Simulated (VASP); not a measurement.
# CrB4 (Immm) in VASP: notebook

The runs below take CrB4 through single point, with PBEsol.

All numbers are computed with VASP 6.6.1; they aren't measurements. Logs are shortened: lines on timing, memory, paths and dates and some standing lists are left out, and cuts for length are marked.

## Step 1: The cell of the first run

Symmetry: Immm, No. 71, orthorhombic system. Conventional cell: a = 2.865 Å, b = 4.758 Å, c = 5.498 Å, α = 90.00°, β = 90.00°, γ = 90.00°. Cr (site symmetry mmm) has 12 B at 2.10 to 2.21 Å and 2 Cr at 2.87 Å within 2.9 Å. Within 2.3 Å of B (site symmetry m) lie 4 B at 1.74 to 1.87 Å and 3 Cr at 2.10 to 2.21 Å.

## Step 2: Single point, PBEsol (7.50 Å³/atom)

INCAR reads:

```
ALGO = Normal
EDIFF = 1E-6
ENCUT = 520
GGA = PS
ISIF = 2
ISMEAR = 0
LASPH = True
LCHARG = True
LELF = True
LREAL = False
LVHAR = True
LWAVE = False
NBANDS = 20
NELM = 100
PREC = Accurate
SIGMA = 0.1
```

KPOINTS reads:

```
k-points
0
Gamma
  14 14 14
```

POSCAR reads:

```
CrB4
1.0
   -1.4325638950      2.3789062837      2.7491304989
    1.4325638950     -2.3789062837      2.7491304989
    1.4325638950      2.3789062837     -2.7491304989
Cr B
1 4
Direct
    0.0000000000      0.0000000000      0.0000000000
    0.8542045346      0.6579912209      0.1962133137
    0.1457954654      0.3420087791      0.8037866863
    0.5382220928      0.3420087791      0.1962133137
    0.4617779072      0.6579912209      0.8037866863
```

Potentials or basis: VASP PAW PBE potentials, release 64 (Cr_pv, B).

Run with:

```console
$ cat potpaw_PBE.64/Cr_pv/POTCAR potpaw_PBE.64/B/POTCAR > POTCAR
$ mpirun -np 1 vasp_std > vasp.out
```

OUTCAR:

```text
EDIFF = 1E-6
   ENCUT = 520
   GGA = PS
   ISIF = 2
   ISMEAR = 0
   LASPH = True
   LREAL = False
   NELM = 100
   PREC = Accurate

 ion  position               nearest neighbor table
   1  0.000  0.000  0.000-   4 2.10   2 2.10   3 2.10   5 2.10   3 2.21   2 2.21   4 2.21   5 2.21
                             2 2.21   5 2.21   4 2.21   3 2.21
   2  0.854  0.658  0.196-   4 1.74   3 1.83   3 1.83   5 1.87   1 2.10   1 2.21   1 2.21
   3  0.146  0.342  0.804-   5 1.74   2 1.83   2 1.83   4 1.87   1 2.10   1 2.21   1 2.21
   4  0.538  0.342  0.196-   2 1.74   5 1.83   5 1.83   3 1.87   1 2.10   1 2.21   1 2.21
   5  0.462  0.658  0.804-   3 1.74   4 1.83   4 1.83   2 1.87   1 2.10   1 2.21   1 2.21

  LATTYP: Found a body centered orthorhombic cell.
 ALAT       =     2.8651277900
 B/A-ratio  =     1.6605934939
 C/A-ratio  =     1.9190281903

  Lattice vectors:

 A1 = (  -1.4325638950,   2.3789062837,   2.7491304989)
 A2 = (   1.4325638950,  -2.3789062837,   2.7491304989)
 A3 = (   1.4325638950,   2.3789062837,  -2.7491304989)

Analysis of symmetry for initial positions (statically):
=====================================================================
 Subroutine PRICEL returns:
 Original cell was already a primitive cell.

 Routine SETGRP: Setting up the symmetry group for a
 body centered orthorhombic supercell.

 Subroutine GETGRP returns: Found  8 space group operations
 (whereof  8 operations were pure point group operations)
 out of a pool of  8 trial point group operations.

The static configuration has the point symmetry D_2h.

Analysis of symmetry for dynamics (positions and initial velocities):
=====================================================================
 Subroutine PRICEL returns:
 Original cell was already a primitive cell.

 Routine SETGRP: Setting up the symmetry group for a
 body centered orthorhombic supercell.

 Subroutine GETGRP returns: Found  8 space group operations
 (whereof  8 operations were pure point group operations)
 out of a pool of  8 trial point group operations.

The dynamic configuration has the point symmetry D_2h.

 Subroutine INISYM returns: Found  8 space group operations
 (whereof  8 operations are pure point group operations),
 and found     1 'primitive' translations

----------------------------------------------------------------------------------------

                                     Primitive cell

  volume of cell :      37.4754

  direct lattice vectors                    reciprocal lattice vectors
    -1.432563895  2.378906284  2.749130499     0.000000000  0.210180621  0.181875688
     1.432563895 -2.378906284  2.749130499     0.349024572  0.000000000  0.181875688
     1.432563895  2.378906284 -2.749130499     0.349024572  0.210180621  0.000000000

  length of vectors
     3.907576349  3.907576349  3.907576349     0.277947224  0.393569457  0.407423668

  position of ions in fractional coordinates (direct lattice)
     0.000000000  0.000000000  0.000000000
     0.854204535  0.657991221  0.196213314
     0.145795465  0.342008779  0.803786686
     0.538222093  0.342008779  0.196213314
     0.461777907  0.657991221  0.803786686

  ion indices of the primitive-cell ions
   primitive index   ion index
                 1           1
                 2           2
                 3           3
                 4           4
                 5           5

----------------------------------------------------------------------------------------

 KPOINTS: k-points

Automatic generation of k-mesh.
 Grid dimensions read from file:
 generate k-points for:   14   14   14

 Generating k-lattice:

  Cartesian coordinates                     Fractional coordinates (reciprocal lattice)
     0.000000000  0.015012901  0.012991121     0.071428571  0.000000000  0.000000000
     0.024930327  0.000000000  0.012991121     0.000000000  0.071428571  0.000000000
     0.024930327  0.015012901  0.000000000     0.000000000  0.000000000  0.071428571

  Length of vectors
     0.019853373  0.028112104  0.029101691

  Shift w.r.t. Gamma in fractional coordinates (k-lattice)
     0.000000000  0.000000000  0.000000000

 Subroutine IBZKPT returns following result:
 ===========================================

 Found    428 irreducible k-points:

 Following reciprocal coordinates:
            Coordinates               Weight
  0.000000  0.000000  0.000000      1.000000
  0.071429 -0.000000  0.000000      4.000000
  0.142857  0.000000  0.000000      4.000000
  0.214286 -0.000000  0.000000      4.000000
  0.285714 -0.000000  0.000000      4.000000
  0.357143  0.000000  0.000000      4.000000
[... 16 lines left out ...]
  0.000000  0.142857 -0.000000      4.000000
  0.071429  0.142857  0.000000      8.000000
 [... further k-points ...]
   k-points           NKPTS =    428   k-points in BZ     NKDIM =    428   number of bands    NBANDS=     20
   number of dos      NEDOS =    301   number of ions     NIONS =      5
   total plane-waves  NPLWV =  27000
   dimension x,y,z NGX =    30 NGY =   30 NGZ =   30
   dimension x,y,z NGXF=    60 NGYF=   60 NGZF=   60
   ions per type =               1   4
   NGX,Y,Z   is equivalent  to a cutoff of  12.76, 12.76, 12.76 a.u.
   NGXF,Y,Z  is equivalent  to a cutoff of  25.53, 25.53, 25.53 a.u.
 SYSTEM =  unknown system
   PREC   = accura    normal or accurate (medium, high low for compatibility)
   ISTART =      0    job   : 0-new  1-cont  2-samecut
   ICHARG =      2    charge: 1-file 2-atom 10-const
   ISPIN  =      1    spin polarized calculation?
   LNONCOLLINEAR =      F non collinear calculations
   LSORBIT =      F    spin-orbit coupling
   LASPH  =      T    aspherical Exc in radial PAW
   ENCUT  =  520.0 eV  38.22 Ry    6.18 a.u.   7.27  7.27  7.27*2*pi/ulx,y,z
   NELM   =    100;   NELMIN=  2; NELMDL= -5     # of ELM steps
   EDIFF  = 0.1E-05   stopping-criterion for ELM
   LREAL  =      F    real-space projection
   EDIFFG = 0.1E-04   stopping-criterion for IOM
   NSW    =      0    number of steps for IOM
   IBRION =     -1    ionic relax: 0-MD 1-quasi-New 2-CG
   NFREE  =      0    steps in history (QN), initial steepest desc. (CG)
   ISIF   =      2    stress and relaxation
   ISYM   =      2    0-nonsym 1-usesym 2-fastsym
   POTIM  = 0.5000    time-step for ionic-motion
   TEBEG  =    0.0;   TEEND  =   0.0 temperature during run
   PSTRESS=    0.0 pullay stress
   NELECT =      24.0000    total number of electrons
   NUPDOWN=      -1.0000    fix difference up-down
   EMIN   =  10.00;   EMAX   =-10.00  energy-range for DOS
   EFERMI =   0.00;   METHOD = LEGACY
   ISMEAR =     0;   SIGMA  =   0.10  broadening in eV -4-tet -1-fermi 0-gaus
   EFERMI_NEDOS =   21; number of points for ismear=-14 and -15
   IALGO  =     38    algorithm
   IMIX   =      4    mixing-type and parameters
     AMIX     =   0.40;   BMIX     =  1.00
     AMIX_MAG =   1.60;   BMIX_MAG =  1.00
  volume/ion in A,a.u.               =       7.50        50.58
  Fermi-wavevector in a.u.,A,eV,Ry     =   1.411117  2.666624 27.092616  1.991251
  Thomas-Fermi vector in A             =   2.533001
   LORBIT       =      0    0 simple, 1 ext, 2 COOP (PROOUT), +10 PAW based schemes
   GGA     = PS    functional components
   LHFCALC =     F    Hartree Fock is set to
   AEXX    =    0.0000 exact exchange contribution
   IVDW    =     0    specifies the selected vdW correction
   LEPSILON=     F    determine dielectric tensor
   LRPA    =     F    only Hartree local field effects (RPA)
 non-spin polarized calculation
 Gauss-broadening in eV      SIGMA  =   0.10
  energy-cutoff  :      520.00
  volume of cell :       37.48
 maximum number of plane-waves:      1029
 NGX is ok and might be reduce to    30
   NGX = 15   NGY = 15   NGZ = 15

 number of electron      23.9999992 magnetization

 Free energy of the ion-electron system (eV)
  ---------------------------------------------------
  ext. energy  EPLUGINS =         0.00000000
  ---------------------------------------------------
  free energy    TOTEN  =       -40.10696556 eV

  energy without entropy =      -40.10416258  energy(sigma->0) =      -40.10556407

 E-fermi :   8.4313     XC(G=0): -12.7918

 val. band max:        8.4286760280   @ k =  -0.4286  -0.3571   0.2143
 cond. band min:       8.4316478750   @ k =   0.5000  -0.3571   0.3571
 fundamental gap:      0.0029718470
 Fermi energy:         8.4313026138

 k-point     1 :       0.0000    0.0000    0.0000
  band No.  band energies     occupation
      1     -34.4761      2.00000
      2     -34.4710      2.00000
      3     -34.4572      2.00000
      4      -6.0336      2.00000
      5       0.3780      2.00000
      6       2.5910      2.00000
[... 12 lines left out ...]
     19      14.3420      0.00000
     20      15.8489      0.00000

 k-point     2 :       0.0714   -0.0000    0.0000
  band No.  band energies     occupation
      1     -34.4764      2.00000
      2     -34.4711      2.00000
      3     -34.4575      2.00000
      4      -5.9828      2.00000
      5       0.2551      2.00000
      6       2.4224      2.00000
[... 12 lines left out ...]
     19      14.4802      0.00000
     20      15.8791      0.00000

 k-point     3 :       0.1429    0.0000    0.0000
  band No.  band energies     occupation
      1     -34.4770      2.00000
      2     -34.4713      2.00000
      3     -34.4583      2.00000
      4      -5.8310      2.00000
      5      -0.1369      2.00000
      6       2.1658      2.00000
[... 12 lines left out ...]
     19      14.8955      0.00000
     20      15.9679      0.00000

 k-point     4 :       0.2143   -0.0000    0.0000
  band No.  band energies     occupation
      1     -34.4781      2.00000
      2     -34.4717      2.00000
      3     -34.4594      2.00000
      4      -5.5806      2.00000
      5      -0.7603      2.00000
      6       2.0693      2.00000
[... 429 lines left out ...]
 k-point    23 :       0.0000    0.1429   -0.0000
  band No.  band energies     occupation
      1     -34.5049      2.00000
      2     -34.4726      2.00000
      3     -34.4547      2.00000
      4      -5.6370      2.00000
      5       0.4677      2.00000
      6       2.6504      2.00000
[... 12 lines left out ...]
     19      15.0229      0.00000
     20      15.8272      0.00000

 k-point    24 :       0.0714    0.1429    0.0000
  band No.  band energies     occupation
      1     -34.5051      2.00000
      2     -34.4731      2.00000
      3     -34.4555      2.00000
      4      -5.5018      2.00000
      5       0.1860      2.00000
      6       2.4242      2.00000
[... 12 lines left out ...]
     19      15.5297      0.00000
     20      15.8275      0.00000

 [... further k-points ...]

------------------------ aborting loop because EDIFF is reached ----------------------------------------

  FORCE on cell =-STRESS in cart. coord.  units (eV):
  Direction    XX          YY          ZZ          XY          YZ          ZX
  --------------------------------------------------------------------------------------
  -------------------------------------------------------------------------------------
  Total       -1.8453800     -1.8381939     -1.7939019      0.0000000      0.0000000      0.0000000
  in kB      -78.8950407    -78.5878156    -76.6942108      0.0000000      0.0000000      0.0000000
  external PRESSURE =     -78.0590224 kB  Pullay stress =       0.0000000 kB

 VOLUME and BASIS-vectors are now :
 -----------------------------------------------------------------------------
  energy-cutoff  :      520.00
  volume of cell :       37.48
      direct lattice vectors                 reciprocal lattice vectors
    -1.432563895  2.378906284  2.749130499     0.000000000  0.210180621  0.181875688
     1.432563895 -2.378906284  2.749130499     0.349024572  0.000000000  0.181875688
     1.432563895  2.378906284 -2.749130499     0.349024572  0.210180621  0.000000000

 POSITION                                       TOTAL-FORCE (eV/Angst)
 -----------------------------------------------------------------------------------
      0.00000      0.00000      0.00000        -0.000000     -0.000000      0.000000
     -0.00000      0.93355      3.61781        -0.000000      0.003442      0.006394
      1.43256      1.44536     -0.86868         0.000000     -0.003442     -0.006394
     -0.00000      0.93355      1.88045         0.000000      0.003442     -0.006394
      1.43256      1.44536      0.86868        -0.000000     -0.003442      0.006394
 -----------------------------------------------------------------------------------
    total drift:                                0.000000     -0.000000      0.000000

  FREE ENERGIE OF THE ION-ELECTRON SYSTEM (eV)
  ---------------------------------------------------
  free  energy   TOTEN  =       -40.1069655637 eV

  energy  without entropy=      -40.1041625796  energy(sigma->0) =      -40.10556407
```

It took 3 min on 1 thread of AMD EPYC 9R45 (Zen 5), shared host; peak memory 0.37 GiB.

Results:

```yaml
Free_energy: -40.1070 eV
Pressure: -7.8 GPa
Largest_force: 0.007 eV/Å
Band_gap_on_the_k_mesh: zero (bands 12 and 13 overlap by 0.52 eV)
```

Forces on the atoms (eV/Å):
```
Cr   0.000  0.000  0.000
B    0.000  0.003  0.006
B    0.000 -0.003 -0.006
B    0.000  0.003 -0.006
B    0.000 -0.003  0.006
```

Caveat: the cell stands under tension; the PAW data sets were made with another functional, which shifts forces and pressure a little; the run has no spin polarisation. Spin polarisation is off, so any magnetic state and its effect on volume and gap are missing.

## Step 3: Single point, PBEsol (6.84 Å³/atom)

This run uses another cell than the first one, of 6.84 Å³/atom.

INCAR reads:

```
SYSTEM = CrB4
ALGO = Normal
EDIFF = 1E-6
ENCUT = 520
GGA = PS
ISIF = 2
ISMEAR = 0
LASPH = .True.
LCHARG = .False.
LREAL = .False.
LWAVE = .False.
NBANDS = 20
NELM = 100
PREC = Accurate
SIGMA = 0.1
```

KPOINTS reads:

```
k-points
0
Gamma
  14 14 14
  0 0 0
```

POSCAR reads:

```
CrB4
1.0
   -1.3770610358      2.3055124774      2.6931258761
    1.3770610358     -2.3055124774      2.6931258761
    1.3770610358      2.3055124774     -2.6931258761
Cr B
1 4
Direct
    0.0000000000      0.0000000000      0.0000000000
    0.8519514031      0.6569559941      0.1949954090
    0.1480485969      0.3430440059      0.8050045910
    0.5380394149      0.3430440059      0.1949954090
    0.4619605851      0.6569559941      0.8050045910
```

Potentials or basis: VASP PAW PBE potentials, release 64 (Cr_pv, B).

Run with:

```console
$ cat potpaw_PBE.64/Cr_pv/POTCAR potpaw_PBE.64/B/POTCAR > POTCAR
$ mpirun -np 1 vasp_std > vasp.out
```

Run time: 1.9 min. Hardware: 1 thread of Intel Xeon 6975P-C (Granite Rapids), shared host; peak memory 0.36 GiB.

Results (log left out):

```yaml
Free_energy: -40.0008 eV
Pressure: 20.0 GPa
Band_gap_on_the_k_mesh: zero (bands 12 and 13 overlap by 0.50 eV)
```

Forces in eV/Å, atoms in the order of the input:
```
Cr   0.000  0.000  0.000
B    0.000 -0.002 -0.002
B    0.000  0.002  0.002
B    0.000 -0.002  0.002
B    0.000  0.002 -0.002
```

Stress tensor (GPa, compression positive):
```
19.95  0.00  0.00
 0.00 19.90  0.00
 0.00  0.00 20.11
```

Levels at points of the mesh, in eV from the Fermi level:
| k point | band 10 | band 11 | band 12 | band 13 | band 14 | band 15 |
| --- | --- | --- | --- | --- | --- | --- |
| (0.00, 0.00, 0.00) | -2.75 | -2.51 | -0.87 | 3.56 | 4.35 | 4.62 |
| (0.50, 0.00, 0.00) | -2.92 | -2.32 | -0.19 | 0.31 | 2.85 | 4.01 |
| (0.00, 0.50, 0.00) | -4.49 | -3.81 | -2.24 | 1.74 | 3.10 | 3.35 |
| (0.50, 0.50, 0.00) | -4.74 | -2.05 | -0.61 | 0.80 | 1.84 | 3.05 |
| (0.50, 0.50, 0.50) | -2.01 | -0.78 | -0.07 | 0.07 | 0.74 | 3.10 |

Caveat: the cell stands under pressure; the PAW data sets were made with another functional, which shifts forces and pressure a little; the run has no spin polarisation. Spin polarisation is off, so any magnetic state and its effect on volume and gap are missing.
